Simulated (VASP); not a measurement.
# Lattice of LaSb across functionals and dispersion corrections, part 3 of 3

Which functional gives the lattice of LaSb as experiment finds it, and is a dearer one worth its cost? The start is a cell from a database of measured crystal structures.

VASP 6.6.1, plane waves and PAW; the level of theory is named at each step.

Still holding for the runs below: The k-mesh is coarse for a metal.

So far. Step 3 (Relaxation with LDA): It ends at 32.90 Å³/atom, -3.7 % from the start, with 0.00 GPa left. The conventional cell has a = 6.409 Å. Step 4 (Relaxation with PBE): It ends at 35.11 Å³/atom, +2.7 % from the start, with -0.01 GPa left. The conventional cell has a = 6.549 Å.

**5. Relaxation with r2SCAN (continued)**

Level of this step: r2SCAN; plane waves and PAW (La, Sb) (VASP).

Step by step:

```csv
step,energy less that of the first step (eV),largest force (eV/Å),pressure (GPa),volume (Å³)
1,0.0000,0.0000,1.95,68.34
2,-0.0051,0.0000,-1.37,72.54
3,-0.0135,0.0000,0.07,70.63
4,-0.0134,0.0000,-0.07,70.72
5,-0.0134,0.0000,0.04,70.58
```

```csv
"conventional cell, symmetrised",before,after,change
a (Å),6.490,6.560,+1.1 %
b (Å),6.490,6.560,+1.1 %
c (Å),6.490,6.560,+1.1 %
volume (Å³/atom),34.17,35.29,+3.3 %
```

Final coordinates:

```
La Sb
1.0
     0.00000    3.28008    3.28008
     3.28008    0.00000    3.28008
     3.28008    3.28008    0.00000
La Sb
1 1
Cartesian
  0.0000 0.0000 0.0000
  3.2801 3.2801 3.2801
```

It ends at 35.29 Å³/atom, +3.3 % from the start, with 0.04 GPa left. The conventional cell has a = 6.560 Å.

**6. Relaxation with PBEsol + D3(BJ)**

This step: PBEsol with D3(BJ); plane waves and PAW (La, Sb) (VASP 6.6.1).

A dispersion term adds the long-range attraction that semilocal functionals lack. D3 with Becke-Johnson damping keeps a finite attraction at short range.

File INCAR:

```
SYSTEM = LaSb
PREC = Accurate
ENCUT = 520
EDIFF = 1E-06
NELM = 100
ISMEAR = -1
SIGMA = 0.05
LREAL = .FALSE.
ALGO = Normal
GGA = PS
IVDW = 12
NBANDS = 14
LASPH = .TRUE.
LORBIT = 11
LWAVE = .FALSE.
LCHARG = .FALSE.
KPAR = 2
IBRION = 2
NSW = 60
ISIF = 3
EDIFFG = -0.01
```

File POSCAR:

```
LaSb
1.0
    0.0000000000      3.2450000000      3.2450000000
    3.2450000000      0.0000000000      3.2450000000
    3.2450000000      3.2450000000      0.0000000000
La Sb
1 1
Direct
    0.0000000000      0.0000000000      0.0000000000
    0.5000000000      0.5000000000      0.5000000000
```

File KPOINTS:

```
Automatic mesh
0
Gamma
5 5 5
0 0 0
```

Potentials, in the order of the species: La and Sb (PBE family, release 64).

Command:

```sh
mpirun -np 2 vasp_std
```

What it wrote:

```text
[banner, memory and clock lines left out]
running    2 mpi-ranks, on    1 nodes
[...]
[... a notice as in an earlier step ...]

 LDA part: xc-table for (Slater+PW92), standard interpolation
 POSCAR, INCAR and KPOINTS ok, starting setup
[...]
entering main loop
       N       E                     dE             d eps       ncg     rms          rms(c)
[... 13 cycles as in an earlier step ...]
   1 F= -.13337661E+02 E0= -.13334063E+02  d E =-.133377E+02
[...]
N       E                     dE             d eps       ncg     rms          rms(c)
DAV:   1    -0.130582658870E+02   -0.66514E+00   -0.24226E+01   382   0.469E+01    0.406E+00
DAV:   2    -0.124994015540E+02    0.55886E+00   -0.14302E+00   428   0.160E+01    0.219E+00
DAV:   3    -0.123017748759E+02    0.19763E+00   -0.11014E+00   434   0.100E+01    0.623E-01
DAV:   4    -0.123024422020E+02   -0.66733E-03   -0.13157E-01   464   0.388E+00    0.396E-01
[...]
DAV:   8    -0.123037612710E+02   -0.44021E-05   -0.23466E-04   492   0.148E-01    0.165E-02
DAV:   9    -0.123037640034E+02   -0.27324E-05   -0.15808E-05   392   0.321E-02    0.549E-03
DAV:  10    -0.123037641367E+02   -0.13329E-06   -0.37381E-06   430   0.183E-02
   2 F= -.13354104E+02 E0= -.13350478E+02  d E =-.164429E-01
 trial-energy change:   -0.016443  1 .order   -0.011421   -0.141339    0.118498
 step:   0.5723(harm=  0.5440)  dis= 0.00000  next Energy=   -13.379050 (dE=-0.414E-01)
[...]
N       E                     dE             d eps       ncg     rms          rms(c)
DAV:   1    -0.125215698639E+02   -0.21781E+00   -0.43022E+00   374   0.185E+01    0.188E+00
DAV:   2    -0.124031156951E+02    0.11845E+00   -0.43680E-01   476   0.924E+00    0.807E-01
DAV:   3    -0.123759361612E+02    0.27180E-01   -0.10637E-01   482   0.320E+00    0.122E-01
DAV:   4    -0.123757258946E+02    0.21027E-03   -0.69730E-03   508   0.619E-01    0.982E-02
[...]
DAV:   8    -0.123759977656E+02   -0.65746E-05   -0.70611E-05   434   0.780E-02    0.720E-03
DAV:   9    -0.123759985194E+02   -0.75382E-06   -0.11111E-05   498   0.263E-02    0.492E-03
DAV:  10    -0.123759994917E+02   -0.97225E-06   -0.46728E-06   300   0.159E-02
   3 F= -.13379250E+02 E0= -.13375445E+02  d E =-.415889E-01
[...]
reached required accuracy - stopping structural energy minimisation
```

Elapsed: 25 s, on 2 MPI ranks of AMD EPYC 9R14 (Zen 4), shared host; peak memory 0.39 GiB; 45 s of CPU time.

OUTCAR, selected parts (step 6):

```text
 Edisp (eV)   -1.05034

 Edisp (eV)   -1.00325

  Total      -0.01013    -0.01013    -0.01013     0.00000    -0.00000     0.00000
  in kB      -0.25175    -0.25175    -0.25175     0.00000    -0.00000     0.00000
  external pressure =       -0.25 kB  Pullay stress =        0.00 kB

 POSITION                                       TOTAL-FORCE (eV/Angst)
 -----------------------------------------------------------------------------------
      0.00000      0.00000      0.00000        -0.000000      0.000000      0.000000
      3.18239      3.18239      3.18239         0.000000     -0.000000     -0.000000
 -----------------------------------------------------------------------------------
    total drift:                                0.000000      0.000000      0.000000

  FREE ENERGIE OF THE ION-ELECTRON SYSTEM (eV)
  ---------------------------------------------------
  free  energy   TOTEN  =       -13.3792499544 eV

  energy  without entropy=      -13.3716397580  energy(sigma->0) =      -13.37544486

[... 2 parts as in an earlier step ...]

[... 2 further parts left out ...]
[key lines of the parts left out:]
E-fermi :   6.9842
```

It ends at 32.23 Å³/atom, -5.7 % from the start, with -0.03 GPa left. The conventional cell has a = 6.365 Å. Against plain PBEsol, the dispersion term moves a by -1.4 %.

**7. The cells as a table**

This step: relaxed cells at several levels; plane waves and PAW (VASP 6.6.1).

No new run; the numbers come from the runs before.

Lengths are those of the conventional cell; cost is the wall time of each run, as given at its step, times its ranks, without the set-up around it. Results by level, by row:

```csv
level,volume (Å³/atom),change from the start (%),a (Å),cost (core minutes)
PBEsol,33.59,-1.7,6.453,0.733
LDA,32.9,-3.7,6.409,0.5
PBE,35.11,2.7,6.549,0.667
r2SCAN,35.29,3.3,6.56,4.3
PBEsol + D3(BJ),32.23,-5.7,6.365,0.833
```

**8. Results**

```yaml
volume_pbesol: 33.59 Å³/atom
volume_lda: 32.90 Å³/atom
volume_pbe: 35.11 Å³/atom
volume_r2scan: 35.29 Å³/atom
volume_pbesol_d3_bj: 32.23 Å³/atom
```

For LaSb the levels give volumes between 32.23 Å³/atom (PBEsol + D3(BJ)) and 35.29 Å³/atom (r2SCAN), a spread of 9.5 %, while the cost of the finished runs spans a factor of 8.6. Against the volume of the start, a cell from experiment, PBEsol comes nearest (-1.7 %) and PBEsol + D3(BJ) lies farthest (-5.7 %); thermal expansion is in that cell alone. Within 2 % of it: PBEsol. The costs hold the number of ionic steps as well as the price of the functional. Adding D3(BJ) to PBEsol changes the volume by -4.1 % (a by -1.4 %). Within 0.02 Å all end in space group Fm-3m; the runs can't lower the symmetry of the start. The k-sampling is coarse for a metal, so the Fermi level, pressures and the shape of the cell carry errors. Each is a single relaxation on the plane waves of the start cell, so larger changes of volume carry a basis-set error that was not tested here. Zero-point and thermal expansion are not included.

[Lines on the potential files, build, host, timing and source positions are cut from VASP's logs without a mark.]

[Logs are printed without paths, hosts, clocks, repeated set-up lines and the standing remarks that a program may print on its own settings, such as how far it seeks lower states.]

[Hosts, paths, dates, database ids (printed as entryN), source tags and the programs' standing remarks are cut or masked in the printed files.]

[A measured line is paired with the nearest computed mode of its activity, which favours agreement.]

[In band tables of VASP the shares of atoms and orbitals are scaled to a sum of 1 inside the atoms' spheres.]
